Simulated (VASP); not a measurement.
# RbFeCl3 (Pm-3m) in VASP: notebook

One crystal, RbFeCl3, is run at these levels: PBEsol+U; tasks: single point.

Everything below comes from runs of VASP 6.6.1. Logs are shortened: lines on timing, memory, paths and dates and some standing lists are left out, and cuts for length are marked.

**1. Starting point**

The structure is cubic, space group Pm-3m (No. 221). Conventional cell: a = 4.930 Å, b = 4.930 Å, c = 4.930 Å, α = 90.00°, β = 90.00°, γ = 90.00°. Around Rb (site symmetry m-3m) lie 12 Cl at 3.49 Å. Around Fe (site symmetry m-3m) lie 6 Cl at 2.47 Å. Cl (site symmetry 4/mmm) has 2 Fe at 2.47 Å as nearest neighbours.

The cell comes from a database or a generator and needn't be the stable form of this composition.

**2. Single point, PBEsol+U, collinear spin, typed start**

File INCAR:

```
  PREC = Accurate
  ENCUT = 520
  EDIFF = 1E-6
  ISMEAR = -1
  SIGMA = 0.05
  LREAL = F
  LASPH = T
  NELM = 150
  ALGO = Normal
  ISIF = 2
  LWAVE = F
  LCHARG = F
  ISPIN = 2
  MAGMOM = 0 3.5 0 0 0
  LORBIT = 11
  LMAXMIX = 4
  LDAU = T
  LDAUTYPE = 2
  LDAUL = -1 2 -1
  LDAUU = 0 1.5 0
  LDAUJ = 0 0 0
  LDAUPRINT = 1
  GGA = PS
  NBANDS = 31
```

File KPOINTS:

```
Automatic mesh
0
Gamma
  5 5 5
```

File POSCAR:

```
RbFeCl3
1.0
    4.9301220000      0.0000000000      0.0000000000
    0.0000000000      4.9301220000      0.0000000000
    0.0000000000      0.0000000000      4.9301220000
Rb Fe Cl
1 1 3
Direct
    0.5000000000      0.5000000000      0.5000000000
    0.0000000000      0.0000000000      0.0000000000
    0.5000000000      0.0000000000      0.0000000000
    0.0000000000      0.5000000000      0.0000000000
    0.0000000000      0.0000000000      0.5000000000
```

Potentials or basis: VASP PAW PBE potentials, release 64 (Rb_sv, Fe, Cl).

The run is started by

```
> cat potpaw_PBE.64/Rb_sv/POTCAR potpaw_PBE.64/Fe/POTCAR potpaw_PBE.64/Cl/POTCAR > POTCAR
> mpirun -np 1 vasp_std > vasp.out
```

OUTCAR:

```text
PREC = Accurate
   ENCUT = 520
   EDIFF = 1E-6
   ISMEAR = -1
   LREAL = F
   LASPH = T
   NELM = 150
   ISIF = 2
   ISPIN = 2
   LORBIT = 11
   GGA = PS

 ion  position               nearest neighbor table
   1  0.500  0.500  0.500-   3 3.49   4 3.49   5 3.49   3 3.49   4 3.49   3 3.49   5 3.49   3 3.49
                             4 3.49   5 3.49   4 3.49   5 3.49   2 4.27   2 4.27   2 4.27   2 4.27
   2  0.000  0.000  0.000-   3 2.47   4 2.47   5 2.47   5 2.47   4 2.47   3 2.47   1 4.27   1 4.27
                             1 4.27   1 4.27   1 4.27   1 4.27   1 4.27   1 4.27
   3  0.500  0.000  0.000-   2 2.47   2 2.47   1 3.49   1 3.49   1 3.49   1 3.49
   4  0.000  0.500  0.000-   2 2.47   2 2.47   1 3.49   1 3.49   1 3.49   1 3.49
   5  0.000  0.000  0.500-   2 2.47   2 2.47   1 3.49   1 3.49   1 3.49   1 3.49

  LATTYP: Found a simple cubic cell.
 ALAT       =     4.9301220000

  Lattice vectors:

 A1 = (   4.9301220000,   0.0000000000,   0.0000000000)
 A2 = (   0.0000000000,   4.9301220000,   0.0000000000)
 A3 = (   0.0000000000,   0.0000000000,   4.9301220000)

Analysis of symmetry for initial positions (statically):
=====================================================================
 Subroutine PRICEL returns:
 Original cell was already a primitive cell.

 Routine SETGRP: Setting up the symmetry group for a
 simple cubic supercell.

 Subroutine GETGRP returns: Found 48 space group operations
 (whereof 48 operations were pure point group operations)
 out of a pool of 48 trial point group operations.

The static configuration has the point symmetry O_h .

Analysis of symmetry for dynamics (positions and initial velocities):
=====================================================================
 Subroutine PRICEL returns:
 Original cell was already a primitive cell.

 Routine SETGRP: Setting up the symmetry group for a
 simple cubic supercell.

 Subroutine GETGRP returns: Found 48 space group operations
 (whereof 48 operations were pure point group operations)
 out of a pool of 48 trial point group operations.

The dynamic configuration has the point symmetry O_h .

Analysis of structural, dynamic, and magnetic symmetry:
=====================================================================
 Subroutine PRICEL returns:
 Original cell was already a primitive cell.

 Routine SETGRP: Setting up the symmetry group for a
 simple cubic supercell.

 Subroutine GETGRP returns: Found 48 space group operations
 (whereof 48 operations were pure point group operations)
 out of a pool of 48 trial point group operations.

The overall configuration has the point symmetry O_h .

 Subroutine INISYM returns: Found 48 space group operations
 (whereof 48 operations are pure point group operations),
 and found     1 'primitive' translations

----------------------------------------------------------------------------------------

                                     Primitive cell

  volume of cell :     119.8321

  direct lattice vectors                    reciprocal lattice vectors
     4.930122000  0.000000000  0.000000000     0.202834737  0.000000000  0.000000000
     0.000000000  4.930122000  0.000000000     0.000000000  0.202834737  0.000000000
     0.000000000  0.000000000  4.930122000     0.000000000  0.000000000  0.202834737

  length of vectors
     4.930122000  4.930122000  4.930122000     0.202834737  0.202834737  0.202834737

  position of ions in fractional coordinates (direct lattice)
     0.500000000  0.500000000  0.500000000
     0.000000000  0.000000000  0.000000000
     0.500000000  0.000000000  0.000000000
     0.000000000  0.500000000  0.000000000
     0.000000000  0.000000000  0.500000000

  ion indices of the primitive-cell ions
   primitive index   ion index
                 1           1
                 2           2
                 3           3
                 4           4
                 5           5

----------------------------------------------------------------------------------------

 KPOINTS: Automatic mesh

Automatic generation of k-mesh.
 Grid dimensions read from file:
 generate k-points for:    5    5    5

 Generating k-lattice:

  Cartesian coordinates                     Fractional coordinates (reciprocal lattice)
     0.040566947  0.000000000  0.000000000     0.200000000  0.000000000  0.000000000
     0.000000000  0.040566947  0.000000000     0.000000000  0.200000000  0.000000000
     0.000000000  0.000000000  0.040566947     0.000000000  0.000000000  0.200000000

  Length of vectors
     0.040566947  0.040566947  0.040566947
[... 33 lines left out ...]
   ISPIN  =      2    spin polarized calculation?
   LNONCOLLINEAR =      F non collinear calculations
   LSORBIT =      F    spin-orbit coupling
   LASPH  =      T    aspherical Exc in radial PAW
   ENCUT  =  520.0 eV  38.22 Ry    6.18 a.u.   9.17  9.17  9.17*2*pi/ulx,y,z
   NELM   =    150;   NELMIN=  2; NELMDL= -5     # of ELM steps
   EDIFF  = 0.1E-05   stopping-criterion for ELM
   LREAL  =      F    real-space projection
   EDIFFG = 0.1E-04   stopping-criterion for IOM
   NSW    =      0    number of steps for IOM
   IBRION =     -1    ionic relax: 0-MD 1-quasi-New 2-CG
   NFREE  =      0    steps in history (QN), initial steepest desc. (CG)
   ISIF   =      2    stress and relaxation
   ISYM   =      2    0-nonsym 1-usesym 2-fastsym
   POTIM  = 0.5000    time-step for ionic-motion
   TEBEG  =    0.0;   TEEND  =   0.0 temperature during run
   PSTRESS=    0.0 pullay stress
   NELECT =      38.0000    total number of electrons
   NUPDOWN=      -1.0000    fix difference up-down
   EMIN   =  10.00;   EMAX   =-10.00  energy-range for DOS
   EFERMI =   0.00;   METHOD = LEGACY
   ISMEAR =    -1;   SIGMA  =   0.05  broadening in eV -4-tet -1-fermi 0-gaus
   EFERMI_NEDOS =   21; number of points for ismear=-14 and -15
   IALGO  =     38    algorithm
   IMIX   =      4    mixing-type and parameters
     AMIX     =   0.40;   BMIX     =  1.00
     AMIX_MAG =   1.60;   BMIX_MAG =  1.00
  volume/ion in A,a.u.               =      23.97       161.73
  Fermi-wavevector in a.u.,A,eV,Ry     =   1.116379  2.109651 16.956972  1.246302
  Thomas-Fermi vector in A             =   2.252992
   LORBIT       =     11    0 simple, 1 ext, 2 COOP (PROOUT), +10 PAW based schemes
 LDA+U is selected, type is set to LDAUTYPE =  2
   angular momentum for each species LDAUL =    -1    2   -1
   U (eV)           for each species LDAUU =   0.0  1.5  0.0
   J (eV)           for each species LDAUJ =   0.0  0.0  0.0
   GGA     = PS    functional components
   LHFCALC =     F    Hartree Fock is set to
   AEXX    =    0.0000 exact exchange contribution
   IVDW    =     0    specifies the selected vdW correction
   LEPSILON=     F    determine dielectric tensor
   LRPA    =     F    only Hartree local field effects (RPA)
 spin polarized calculation
  energy-cutoff  :      520.00
  volume of cell :      119.83
 maximum number of plane-waves:      3243
 NGX is ok and might be reduce to    40
   NGX = 19   NGY = 19   NGZ = 19

atom =   2  type =  2  l = 2

 onsite density matrix

spin component  1

  0.9491 -0.0000 -0.0000  0.0000  0.0000
 -0.0000  0.9491 -0.0000  0.0000 -0.0000
 -0.0000 -0.0000  0.9784 -0.0000 -0.0000
  0.0000  0.0000 -0.0000  0.9491 -0.0000
  0.0000 -0.0000 -0.0000 -0.0000  0.9784

spin component  2

  0.3342  0.0000  0.0000 -0.0000 -0.0000
  0.0000  0.3342  0.0000 -0.0000  0.0000
  0.0000  0.0000  0.1210  0.0000  0.0000
 -0.0000 -0.0000  0.0000  0.3342  0.0000
 -0.0000  0.0000  0.0000  0.0000  0.1210

 occupancies and eigenvectors

  o =  0.1210  v =  0.0000  0.0000  0.0000  0.0000  0.0000  0.0000 -0.0000 -0.0095 -0.0000  1.0000      0.0000  0.0000  0.0000  0.0000  0.0000  0.0000  0.0000  0.0000  0.0000  0.0000
  o =  0.1210  v =  0.0000  0.0000  0.0000  0.0000  0.0000  0.0000  0.0000 -1.0000  0.0000 -0.0095      0.0000  0.0000  0.0000  0.0000  0.0000  0.0000  0.0000  0.0000  0.0000  0.0000
  o =  0.3342  v =  0.0000  0.0000  0.0000  0.0000  0.0000  1.0000  0.0000  0.0000  0.0000  0.0000      0.0000  0.0000  0.0000  0.0000  0.0000  0.0000  0.0000  0.0000  0.0000  0.0000
  o =  0.3342  v =  0.0000  0.0000  0.0000  0.0000  0.0000  0.0000  0.9971  0.0000 -0.0767  0.0000      0.0000  0.0000  0.0000  0.0000  0.0000  0.0000  0.0000  0.0000  0.0000  0.0000
  o =  0.3342  v =  0.0000  0.0000  0.0000  0.0000  0.0000  0.0000 -0.0767 -0.0000 -0.9971 -0.0000      0.0000  0.0000  0.0000  0.0000  0.0000  0.0000  0.0000  0.0000  0.0000  0.0000
  o =  0.9491  v =  0.0000  0.0027 -0.0000 -1.0000 -0.0000  0.0000  0.0000  0.0000  0.0000  0.0000      0.0000  0.0000  0.0000  0.0000  0.0000  0.0000  0.0000  0.0000  0.0000  0.0000
  o =  0.9491  v =  0.0000  1.0000  0.0000  0.0027 -0.0000  0.0000  0.0000  0.0000  0.0000  0.0000      0.0000  0.0000  0.0000  0.0000  0.0000  0.0000  0.0000  0.0000  0.0000  0.0000
  o =  0.9491  v =  1.0000  0.0000  0.0000  0.0000  0.0000  0.0000  0.0000  0.0000  0.0000  0.0000      0.0000  0.0000  0.0000  0.0000  0.0000  0.0000  0.0000  0.0000  0.0000  0.0000
  o =  0.9784  v =  0.0000 -0.0000  0.9989 -0.0000  0.0470  0.0000  0.0000  0.0000  0.0000  0.0000      0.0000  0.0000  0.0000  0.0000  0.0000  0.0000  0.0000  0.0000  0.0000  0.0000
  o =  0.9784  v =  0.0000  0.0000 -0.0470 -0.0000  0.9989  0.0000  0.0000  0.0000  0.0000  0.0000      0.0000  0.0000  0.0000  0.0000  0.0000  0.0000  0.0000  0.0000  0.0000  0.0000

 number of electron      38.0000000 magnetization       4.0000052

 Free energy of the ion-electron system (eV)
  ---------------------------------------------------
  ext. energy  EPLUGINS =         0.00000000
  ---------------------------------------------------
  free energy    TOTEN  =       -20.99809600 eV

  energy without entropy =      -20.97210360  energy(sigma->0) =      -20.98509980

 E-fermi :   2.5355     XC(G=0):  -9.1134

 val. band max:        2.4930793727   @ k =   0.2000   0.2000   0.2000
 cond. band min:       2.6738162823   @ k =   0.4000   0.4000   0.0000
 fundamental gap:      0.1807369095
 Fermi energy:         2.5354764851

 spin component 1

 k-point     1 :       0.0000    0.0000    0.0000
  band No.  band energies     occupation
      1     -23.7462      1.00000
      2     -13.5739      1.00000
      3     -12.6860      1.00000
      4     -12.6860      1.00000
      5      -7.8999      1.00000
      6      -7.8999      1.00000
[... 329 lines left out ...]
     30      10.6142      0.00000
     31      11.4580      0.00000
 Fermi energy:         2.5354764851

 spin component 2

 k-point     1 :       0.0000    0.0000    0.0000
  band No.  band energies     occupation
      1     -23.7455      1.00000
      2     -13.4382      1.00000
      3     -12.5224      1.00000
      4     -12.5224      1.00000
      5      -7.8982      1.00000
      6      -7.8982      1.00000
[... 329 lines left out ...]
     30      10.7656      0.00000
     31      11.9566      0.00000

------------------------ aborting loop because EDIFF is reached ----------------------------------------

  FORCE on cell =-STRESS in cart. coord.  units (eV):
  Direction    XX          YY          ZZ          XY          YZ          ZX
  --------------------------------------------------------------------------------------
  -------------------------------------------------------------------------------------
  Total       -0.9034456     -0.9034456     -0.9034456     -0.0000000      0.0000000     -0.0000000
  in kB      -12.0792398    -12.0792398    -12.0792398     -0.0000000      0.0000000     -0.0000000
  external PRESSURE =     -12.0792398 kB  Pullay stress =       0.0000000 kB

 VOLUME and BASIS-vectors are now :
 -----------------------------------------------------------------------------
  energy-cutoff  :      520.00
  volume of cell :      119.83
      direct lattice vectors                 reciprocal lattice vectors
     4.930122000  0.000000000  0.000000000     0.202834737  0.000000000  0.000000000
     0.000000000  4.930122000  0.000000000     0.000000000  0.202834737  0.000000000
     0.000000000  0.000000000  4.930122000     0.000000000  0.000000000  0.202834737

 POSITION                                       TOTAL-FORCE (eV/Angst)
 -----------------------------------------------------------------------------------
      2.46506      2.46506      2.46506         0.000000      0.000000      0.000000
      0.00000      0.00000      0.00000         0.000000      0.000000      0.000000
      2.46506      0.00000      0.00000         0.000000      0.000000      0.000000
      0.00000      2.46506      0.00000         0.000000      0.000000      0.000000
      0.00000      0.00000      2.46506         0.000000      0.000000      0.000000
 -----------------------------------------------------------------------------------
    total drift:                                0.000000      0.000000     -0.000000

  FREE ENERGIE OF THE ION-ELECTRON SYSTEM (eV)
  ---------------------------------------------------
  free  energy   TOTEN  =       -20.9980960041 eV

  energy  without entropy=      -20.9721036035  energy(sigma->0) =      -20.98509980

 total charge

# of ion       s       p       d       tot
------------------------------------------
    1        1.934   5.352   0.019   7.305
    2        0.274   0.303   6.030   6.607
    3        1.583   3.523   0.000   5.106
    4        1.583   3.523   0.000   5.106
    5        1.583   3.523   0.000   5.106
--------------------------------------------------
tot          6.956  16.224   6.049  29.228

 magnetization (x)

# of ion       s       p       d       tot
------------------------------------------
    1        0.000   0.001  -0.000   0.001
    2        0.031   0.029   3.557   3.618
    3        0.008   0.076   0.000   0.084
    4        0.008   0.076   0.000   0.084
    5        0.008   0.076   0.000   0.084
--------------------------------------------------
tot          0.056   0.258   3.557   3.871
```

Run time: 77 s. Hardware: 1 thread of Intel Xeon Platinum 8488C (Sapphire Rapids), shared host; peak memory 0.31 GiB.

What came out:

| Property | Result |
| --- | --- |
| Free energy | -20.9981 eV |
| Pressure | -1.2 GPa |
| Band gap on the k mesh | none (metal or under the smearing width) |
| Net moment | 4.00 μB per cell |
| Site moments | Rb +0.00; Fe +3.62; Cl +0.08 μB |
| Valence electrons inside the program's atomic spheres | Rb 7.30; Fe 6.61; Cl 5.11 |

Eigenvalues of the final occupation matrices:
```
    site  spin  trace               eigenvalues
site 2 d     1   4.80  0.95 0.95 0.95 0.98 0.98
site 2 d     2   1.24  0.12 0.12 0.33 0.33 0.33
```

Caveat: the PAW data sets were made with another functional, which shifts forces and pressure a little; a cell with one magnetic atom can't hold antiferromagnetic order, which such compounds often take. The state reached can hang on the start; a lower one may exist.

**3. Single point, PBEsol+U, collinear spin, typed start**

File INCAR:

```
SYSTEM = RbFeCl3
ALGO = Normal
EDIFF = 1E-6
ENCUT = 520
GGA = PS
ISIF = 2
ISMEAR = -1
ISPIN = 2
LASPH = .True.
LCHARG = .False.
LDAU = .True.
LDAUJ = 0 0 0
LDAUL = -1 2 -1
LDAUPRINT = 1
LDAUTYPE = 2
LDAUU = 0 3 0
LMAXMIX = 4
LORBIT = 11
LREAL = .False.
LWAVE = .False.
MAGMOM = 0 3.5 0 0 0
NBANDS = 31
NELM = 150
PREC = Accurate
SIGMA = 0.05
```

File KPOINTS:

```
k-points
0
Gamma
  5 5 5
  0 0 0
```

POSCAR is that of step 2.

Potentials or basis: VASP PAW PBE potentials, release 64 (Rb_sv, Fe, Cl).

The run is started by

```
> cat potpaw_PBE.64/Rb_sv/POTCAR potpaw_PBE.64/Fe/POTCAR potpaw_PBE.64/Cl/POTCAR > POTCAR
> mpirun -np 1 vasp_std > vasp.out
```

Run time: 78 s. Hardware: 1 thread of Intel Xeon Platinum 8488C (Sapphire Rapids), shared host; peak memory 0.3 GiB.

The run converged. Its results:

```yaml
Free_energy: -20.2212 eV
Pressure: -1.0 GPa
Band_gap_on_the_k_mesh: none (metal or under the smearing width)
Net_moment: 4.00 μB per cell
Site_moments: Rb +0.00; Fe +3.69; Cl +0.07 μB
Valence_electrons_inside_the_program's_atomic_spheres: Rb 7.30; Fe 6.60; Cl 5.11
```

Levels at points of the mesh, in eV from the Fermi level:
Spin up:
```
           k point  band 18  band 19  band 20  band 21  band 22  band 23  band 24  band 25
(0.00, 0.00, 0.00)    -3.19    -2.79    -2.79    -2.79     1.30     3.40     4.38     4.38
```
Spin down:
```csv
k point,band 15,band 16,band 17,band 18,band 19,band 20
"(0.00, 0.00, 0.00)",-2.69,-2.69,-0.44,-0.44,-0.44,0.94
```

Eigenvalues of the final occupation matrices:
| site | spin | trace | eigenvalues |
| --- | --- | --- | --- |
| site 2 d | 1 | 4.84 | 0.96 0.96 0.96 0.99 0.99 |
| site 2 d | 2 | 1.20 | 0.11 0.11 0.33 0.33 0.33 |

Caveat: the PAW data sets were made with another functional, which shifts forces and pressure a little; a cell with one magnetic atom can't hold antiferromagnetic order, which such compounds often take. The state reached can hang on the start; a lower one may exist.

**4. Single point, PBEsol+U, collinear spin, typed start**

File INCAR:

```
  PREC = Accurate
  ENCUT = 520
  EDIFF = 1E-6
  ISMEAR = -1
  SIGMA = 0.05
  LREAL = False
  LASPH = True
  NELM = 150
  ALGO = Normal
  ISIF = 2
  LWAVE = False
  LCHARG = False
  ISPIN = 2
  MAGMOM = 0 3.5 0 0 0
  LORBIT = 11
  LMAXMIX = 4
  LDAU = True
  LDAUTYPE = 2
  LDAUL = -1 2 -1
  LDAUU = 0 4.5 0
  LDAUJ = 0 0 0
  LDAUPRINT = 1
  GGA = PS
  NBANDS = 31
```

File KPOINTS:

```
regular mesh
0
Gamma
  5 5 5
```

POSCAR is that of step 3.

The run is started by

```
> cat potpaw_PBE.64/Rb_sv/POTCAR potpaw_PBE.64/Fe/POTCAR potpaw_PBE.64/Cl/POTCAR > POTCAR
> mpirun -np 1 vasp_std > vasp.out
```

Run time: 81 s. Hardware: 1 thread of Intel Xeon Platinum 8488C (Sapphire Rapids), shared host; peak memory 0.31 GiB.

It converged, with:

```
Free energy                                           : -19.4913 eV
Pressure                                              : -0.9 GPa
Band gap on the k mesh                                : none (metal or under the smearing width)
Net moment                                            : 4.00 μB per cell
Site moments                                          : Rb +0.00; Fe +3.77; Cl +0.06 μB
Valence electrons inside the program's atomic spheres : Rb 7.30; Fe 6.61; Cl 5.11
```

Levels at points of the mesh, in eV from the Fermi level:
Spin up:
| k point | band 19 | band 20 | band 21 | band 22 | band 23 | band 24 |
| --- | --- | --- | --- | --- | --- | --- |
| (0.00, 0.00, 0.00) | -2.91 | -2.91 | -2.91 | 1.13 | 3.27 | 4.25 |
Spin down:
```
           k point  band 15  band 16  band 17  band 18  band 19  band 20
(0.00, 0.00, 0.00)    -2.82    -2.82    -0.44    -0.44    -0.44     1.31
```

Eigenvalues of the final occupation matrices:
| site | spin | trace | eigenvalues |
| --- | --- | --- | --- |
| site 2 d | 1 | 4.88 | 0.96 0.96 0.96 1.00 1.00 |
| site 2 d | 2 | 1.16 | 0.09 0.09 0.33 0.33 0.33 |

Caveat: the PAW data sets were made with another functional, which shifts forces and pressure a little; a cell with one magnetic atom can't hold antiferromagnetic order, which such compounds often take. The state reached can hang on the start; a lower one may exist.

(Continued in part 2 of 2.)
